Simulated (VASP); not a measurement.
# CaMn2Te3 (P-3m1) in VASP: single point with PBEsol+U

Aim: the single point of CaMn2Te3 with PBEsol+U.

Program: VASP 6.6.1. These are calculated values, not measurements. Logs are shortened: lines on timing, memory, paths and dates and some standing lists are left out, and cuts for length are marked.

**1. The cell of the first run**

The structure is trigonal, space group P-3m1 (No. 164). The conventional cell has a = 4.254 Å, b = 4.254 Å, c = 10.451 Å, α = 90.00°, β = 90.00°, γ = 120.00°. Within 4.4 Å of Ca (site symmetry -3m) lie 6 Te at 3.15 Å and 6 Ca at 4.25 Å and 6 Mn at 4.32 Å. Mn (site symmetry 3m) has 6 Te at 2.92 to 2.97 Å within 3.8 Å. Te (site symmetry 3m) has 3 Mn at 2.92 Å and 3 Ca at 3.15 Å within 3.8 Å. Within 3.9 Å of Te (site symmetry -3m) lie 6 Mn at 2.97 Å.

**2. Single point, PBEsol+U, collinear spin, antiferromagnetic start**

The input, INCAR:

```
PREC = Accurate
ENCUT = 520
EDIFF = 1E-6
ISMEAR = -1
SIGMA = 0.1
LREAL = False
LASPH = True
NELM = 150
ALGO = Normal
ISIF = 2
LWAVE = False
LCHARG = True
ISPIN = 2
MAGMOM = 0 0 4.97 -4.97 4.97 -4.97 0.01 -0.01 0.01 -0.01 0 0
LORBIT = 11
LMAXMIX = 4
LDAU = True
LDAUTYPE = 2
LDAUL = -1 2 -1
LDAUU = 0 3.2 0
LDAUJ = 0 0 0
LDAUPRINT = 1
GGA = PS
LVHAR = True
NBANDS = 70
KPAR = 4
```

The input, KPOINTS:

```
regular mesh
0
Gamma
  6 3 4
```

The input, POSCAR:

```
CaMn2Te3
1.0
    4.2536644818      0.0000000000      0.0000000000
   -4.2536644818      7.3675630008      0.0000000000
    0.0000000000      0.0000000000     10.4509053204
Ca Mn Te
2 4 6
Direct
    0.0000000000      0.0000000000      0.0000000000
    0.0000000000      0.5000000000      0.0000000000
    0.3333333300      0.3333333350      0.6595590000
    0.3333333300      0.8333333350      0.6595590000
    0.6666666700      0.1666666650      0.3404410000
    0.6666666700      0.6666666650      0.3404410000
    0.3333333300      0.3333333350      0.1892480000
    0.3333333300      0.8333333350      0.1892480000
    0.6666666700      0.1666666650      0.8107520000
    0.6666666700      0.6666666650      0.8107520000
    0.0000000000      0.0000000000      0.5000000000
    0.0000000000      0.5000000000      0.5000000000
```

Potentials or basis: VASP PAW PBE potentials, release 64 (Ca_sv, Mn_pv, Te).

The run is started by

```console
> cat potpaw_PBE.64/Ca_sv/POTCAR potpaw_PBE.64/Mn_pv/POTCAR potpaw_PBE.64/Te/POTCAR > POTCAR
> mpirun -np 4 vasp_std > vasp.out
```

OUTCAR:

```text
PREC = Accurate
   ENCUT = 520
   EDIFF = 1E-6
   ISMEAR = -1
   LREAL = False
   LASPH = True
   NELM = 150
   ISIF = 2
   ISPIN = 2
   LORBIT = 11
   GGA = PS

 ion  position               nearest neighbor table
   1  0.000  0.000  0.000-   8 3.15   9 3.15   7 3.15  10 3.15   9 3.15   8 3.15
   2  0.000  0.500  0.000-   7 3.15  10 3.15   9 3.15   8 3.15  10 3.15   7 3.15
   3  0.333  0.333  0.660-  10 2.92   9 2.92   9 2.92  12 2.97  11 2.97  12 2.97
   4  0.333  0.833  0.660-   9 2.92  10 2.92  10 2.92  11 2.97  12 2.97  11 2.97
   5  0.667  0.167  0.340-   8 2.92   7 2.92   7 2.92  11 2.97  12 2.97  11 2.97
   6  0.667  0.667  0.340-   7 2.92   8 2.92   8 2.92  12 2.97  11 2.97  12 2.97
   7  0.333  0.333  0.189-   6 2.92   5 2.92   5 2.92   2 3.15   1 3.15   2 3.15
   8  0.333  0.833  0.189-   5 2.92   6 2.92   6 2.92   1 3.15   2 3.15   1 3.15
   9  0.667  0.167  0.811-   4 2.92   3 2.92   3 2.92   1 3.15   2 3.15   1 3.15
  10  0.667  0.667  0.811-   3 2.92   4 2.92   4 2.92   2 3.15   1 3.15   2 3.15
  11  0.000  0.000  0.500-   4 2.97   5 2.97   3 2.97   6 2.97   5 2.97   4 2.97
  12  0.000  0.500  0.500-   3 2.97   6 2.97   5 2.97   4 2.97   6 2.97   3 2.97

  LATTYP: Found a simple orthorhombic cell.
 ALAT       =     4.2536644818
 B/A-ratio  =     1.7320508076
 C/A-ratio  =     2.4569181150

  Lattice vectors:

 A1 = (   4.2536644818,   0.0000000000,   0.0000000000)
 A2 = (   0.0000000000,   7.3675630008,   0.0000000000)
 A3 = (   0.0000000000,   0.0000000000,  10.4509053204)

Analysis of symmetry for initial positions (statically):
=====================================================================
 Subroutine PRICEL returns following result:

  LATTYP: Found a hexagonal cell.
 ALAT       =     4.2536644818
 C/A-ratio  =     2.4569181150
[... 12 lines left out ...]
 Subroutine GETGRP returns: Found  4 space group operations
 (whereof  4 operations were pure point group operations)
 out of a pool of  8 trial point group operations.

The static configuration has the point symmetry C_2h.

Analysis of symmetry for dynamics (positions and initial velocities):
=====================================================================
 Subroutine PRICEL returns following result:

  LATTYP: Found a hexagonal cell.
 ALAT       =     4.2536644818
 C/A-ratio  =     2.4569181150
[... 12 lines left out ...]
 Subroutine GETGRP returns: Found  4 space group operations
 (whereof  4 operations were pure point group operations)
 out of a pool of  8 trial point group operations.

The dynamic configuration has the point symmetry C_2h.

Analysis of structural, dynamic, and magnetic symmetry:
[... 317 lines left out ...]
 val. band max:        5.2395818276   @ k =   0.0000   0.3333  -0.2500
 cond. band min:       6.2872389918   @ k =   0.5000   0.0000   0.0000
 fundamental gap:      1.0476571642
 Fermi energy:         5.8060600502

 spin component 1

 k-point     1 :       0.0000    0.0000    0.0000
  band No.  band energies     occupation
      1     -45.2368      1.00000
      2     -45.2363      1.00000
      3     -45.2296      1.00000
      4     -45.2294      1.00000
      5     -45.2284      1.00000
      6     -45.2283      1.00000
[... 3305 lines left out ...]
     65       8.2115      0.00000
     66       8.2115      0.00000

 [... further k-points ...]

 [bands above 66 left out]

------------------------ aborting loop because EDIFF is reached ----------------------------------------

  FORCE on cell =-STRESS in cart. coord.  units (eV):
  Direction    XX          YY          ZZ          XY          YZ          ZX
  --------------------------------------------------------------------------------------
  -------------------------------------------------------------------------------------
  Total       -2.0973121     -1.8324788     -2.1660996      0.0000000      0.0830412      0.0000000
  in kB      -10.2596523     -8.9641383    -10.5961475      0.0000000      0.4062220      0.0000000
  external PRESSURE =      -9.9399794 kB  Pullay stress =       0.0000000 kB

 VOLUME and BASIS-vectors are now :
 -----------------------------------------------------------------------------
  energy-cutoff  :      520.00
  volume of cell :      327.52
      direct lattice vectors                 reciprocal lattice vectors
     4.253664482  0.000000000  0.000000000     0.235091415  0.135730091  0.000000000
    -4.253664482  7.367563001  0.000000000     0.000000000  0.135730091  0.000000000
     0.000000000  0.000000000 10.450905320     0.000000000  0.000000000  0.095685490

 POSITION                                       TOTAL-FORCE (eV/Angst)
 -----------------------------------------------------------------------------------
      0.00000      0.00000      0.00000         0.000000     -0.000000     -0.000000
     -2.12683      3.68378      0.00000        -0.000000     -0.000000     -0.000000
     -0.00000      2.45585      6.89299         0.000000      0.007241     -0.016849
     -2.12683      6.13964      6.89299         0.000000      0.007241     -0.016849
      2.12683      1.22793      3.55792         0.000000     -0.007241      0.016849
      0.00000      4.91171      3.55792         0.000000     -0.007241      0.016849
     -0.00000      2.45585      1.97781         0.000000     -0.002499     -0.089489
     -2.12683      6.13964      1.97781         0.000000     -0.002499     -0.089489
      2.12683      1.22793      8.47309        -0.000000      0.002499      0.089489
      0.00000      4.91171      8.47309        -0.000000      0.002499      0.089489
      0.00000      0.00000      5.22545         0.000000     -0.000000     -0.000000
     -2.12683      3.68378      5.22545         0.000000     -0.000000     -0.000000
 -----------------------------------------------------------------------------------
    total drift:                                0.000000     -0.000000     -0.000000

  FREE ENERGIE OF THE ION-ELECTRON SYSTEM (eV)
  ---------------------------------------------------
  free  energy   TOTEN  =       -65.6482673119 eV

  energy  without entropy=      -65.6465973296  energy(sigma->0) =      -65.64743232

 total charge

# of ion       s       p       d       tot
------------------------------------------
    1        2.036   5.844   0.245   8.126
    2        2.036   5.844   0.245   8.126
    3        0.225   6.147   4.886  11.258
    4        0.225   6.147   4.886  11.258
    5        0.225   6.147   4.886  11.258
    6        0.225   6.147   4.886  11.258
    7        1.346   2.121   0.016   3.482
    8        1.346   2.121   0.016   3.482
    9        1.346   2.121   0.016   3.482
   10        1.346   2.121   0.016   3.482
   11        1.353   2.069   0.022   3.443
   12        1.353   2.069   0.022   3.443
--------------------------------------------------
tot         13.063  48.896  20.141  82.100

 magnetization (x)

# of ion       s       p       d       tot
------------------------------------------
    1        0.000   0.000   0.000   0.000
    2        0.000   0.000   0.000   0.000
    3        0.034   0.024   4.413   4.471
    4       -0.034  -0.024  -4.413  -4.471
    5        0.034   0.024   4.413   4.471
    6       -0.034  -0.024  -4.413  -4.471
    7        0.002   0.002   0.001   0.006
    8       -0.002  -0.002  -0.001  -0.006
    9        0.002   0.002   0.001   0.006
   10       -0.002  -0.002  -0.001  -0.006
   11        0.000   0.000   0.000   0.000
   12        0.000   0.000   0.000   0.000
--------------------------------------------------
tot          0.000   0.000   0.000   0.000
```

OSZICAR:

```text
N       E                     dE             d eps       ncg     rms          rms(c)
DAV:   1     0.104257492165E+04    0.10426E+04   -0.53191E+04  8928   0.147E+03
DAV:   2     0.380223218390E+02   -0.10046E+04   -0.97185E+03  8400   0.400E+02
DAV:   3    -0.605777086595E+02   -0.98600E+02   -0.95855E+02 11464   0.113E+02
DAV:   4    -0.660355221920E+02   -0.54578E+01   -0.54101E+01 10944   0.239E+01
DAV:   5    -0.663877395899E+02   -0.35222E+00   -0.35144E+00 13720   0.549E+00    0.185E+01
DAV:   6    -0.637843532340E+02    0.26034E+01   -0.37474E+01 10456   0.416E+01    0.202E+01
DAV:   7    -0.657748137322E+02   -0.19905E+01   -0.76575E+00  9584   0.985E+00    0.113E+01
DAV:   8    -0.656285119617E+02    0.14630E+00   -0.85371E-01 10172   0.596E+00    0.593E+00
DAV:   9    -0.655875726677E+02    0.40939E-01   -0.21538E-01  9464   0.236E+00    0.187E+00
DAV:  10    -0.656478597648E+02   -0.60287E-01   -0.26050E-02 10424   0.104E+00    0.735E-01
DAV:  11    -0.656475744781E+02    0.28529E-03   -0.41678E-03 10084   0.291E-01    0.529E-01
DAV:  12    -0.656481383729E+02   -0.56389E-03   -0.12629E-03 10016   0.185E-01    0.291E-01
DAV:  13    -0.656482516520E+02   -0.11328E-03   -0.60963E-04 10240   0.934E-02    0.103E-01
DAV:  14    -0.656482737858E+02   -0.22134E-04   -0.73581E-05  9656   0.335E-02    0.800E-02
DAV:  15    -0.656482683270E+02    0.54588E-05   -0.27887E-05  9080   0.170E-02    0.606E-02
DAV:  16    -0.656482664149E+02    0.19121E-05   -0.15633E-05  9448   0.123E-02    0.199E-02
DAV:  17    -0.656482673119E+02   -0.89697E-06   -0.40268E-06  8648   0.750E-03
   1 F= -.65648267E+02 E0= -.65647432E+02  d E =-.166998E-02  mag=     0.0000
```

stdout:

```text
POSCAR found type information on POSCAR CaMnTe
 POSCAR found :  3 types and      12 ions
 scaLAPACK will be used
 -----------------------------------------------------------------------------
|                                                                             |
|                                                                             |
|     You enforced a specific xc type in the INCAR file but a different       |
|     I HOPE YOU KNOW WHAT YOU ARE DOING!                                     |
|                                                                             |
 -----------------------------------------------------------------------------

 LDA part: xc-table for (Slater+PW92), standard interpolation
 POSCAR, INCAR and KPOINTS ok, starting setup
 FFT: planning ... GRIDC
 FFT: planning ... GRID_SOFT
 FFT: planning ... GRID
 WAVECAR not read
 entering main loop
```

Wall time 5.4 min (4 MPI ranks of Intel Xeon 6975P-C (Granite Rapids), shared host); peak memory 1.1 GiB.

What came out:

```
Free energy                                           : -65.6483 eV
Pressure                                              : -1.0 GPa
Largest force                                         : 0.090 eV/Å
Band gap on the k mesh                                : 1.05 eV
Net moment                                            : 0.00 μB per cell
Site moments                                          : Ca +0.00; Mn +4.47, -4.47 (each value once); Te +0.01, -0.01, +0.00 (each value once) μB
Valence electrons inside the program's atomic spheres : Ca 8.13; Mn 11.26; Te 3.48, 3.44 (each value once)
```

Forces in eV/Å, atoms in the order of the input:
```
Ca   0.000  0.000  0.000
Ca   0.000  0.000  0.000
Mn   0.000  0.007 -0.017
Mn   0.000  0.007 -0.017
Mn   0.000 -0.007  0.017
Mn   0.000 -0.007  0.017
Te   0.000 -0.002 -0.089
Te   0.000 -0.002 -0.089
Te   0.000  0.002  0.089
Te   0.000  0.002  0.089
Te   0.000  0.000  0.000
Te   0.000  0.000  0.000
```

Stress tensor (GPa, compression positive):
```
-1.03  0.00  0.00
 0.00 -0.90  0.04
 0.00  0.04 -1.06
```

Levels at points of the mesh, in eV from the valence-band top:
Spin up:
| k point | band 50 | band 51 | band 52 | band 53 | band 54 | band 55 | band 56 | band 57 | band 58 | band 59 |
| --- | --- | --- | --- | --- | --- | --- | --- | --- | --- | --- |
| (0.00, 0.00, 0.00) | -0.46 | -0.44 | -0.20 | -0.20 | -0.10 | 1.07 | 1.35 | 1.95 | 2.14 | 2.25 |
| (0.50, 0.00, 0.00) | -1.66 | -0.95 | -0.95 | -0.55 | -0.55 | 1.05 | 1.05 | 1.32 | 1.32 | 2.44 |
| (0.00, 0.00, 0.50) | -0.82 | -0.35 | -0.35 | -0.14 | -0.05 | 1.47 | 1.61 | 2.02 | 2.10 | 2.49 |
| (0.50, 0.00, 0.50) | -1.53 | -0.71 | -0.71 | -0.60 | -0.60 | 1.27 | 1.27 | 1.75 | 1.75 | 2.41 |
Spin down:
```tsv
k point	band 50	band 51	band 52	band 53	band 54	band 55	band 56	band 57	band 58	band 59
(0.00, 0.00, 0.00)	-0.46	-0.44	-0.20	-0.20	-0.10	1.07	1.35	1.95	2.14	2.25
(0.50, 0.00, 0.00)	-1.66	-0.95	-0.95	-0.55	-0.55	1.05	1.05	1.32	1.32	2.44
(0.00, 0.00, 0.50)	-0.82	-0.35	-0.35	-0.14	-0.05	1.47	1.61	2.02	2.10	2.49
(0.50, 0.00, 0.50)	-1.53	-0.71	-0.71	-0.60	-0.60	1.27	1.27	1.75	1.75	2.41
```

Eigenvalues of the final occupation matrices:
```csv
site,spin,trace,eigenvalues
site 3 d,1,4.66,0.93 0.93 0.93 0.94 0.94
site 3 d,2,0.24,0.01 0.02 0.02 0.10 0.10
site 4 d,1,0.24,0.01 0.02 0.02 0.10 0.10
site 4 d,2,4.66,0.93 0.93 0.93 0.94 0.94
site 5 d,1,4.66,0.93 0.93 0.93 0.94 0.94
site 5 d,2,0.24,0.01 0.02 0.02 0.10 0.10
site 6 d,1,0.24,0.01 0.02 0.02 0.10 0.10
site 6 d,2,4.66,0.93 0.93 0.93 0.94 0.94
```

Caveat: the antiferromagnetic order is the one typed at the start, and another may lie lower; the PAW data sets were made with another functional, which shifts forces and pressure a little; spin-orbit coupling is left out, which moves the levels of the heavy elements; the U is typed as a test and isn't derived for this compound. The state reached can hang on the start; a lower one may exist.
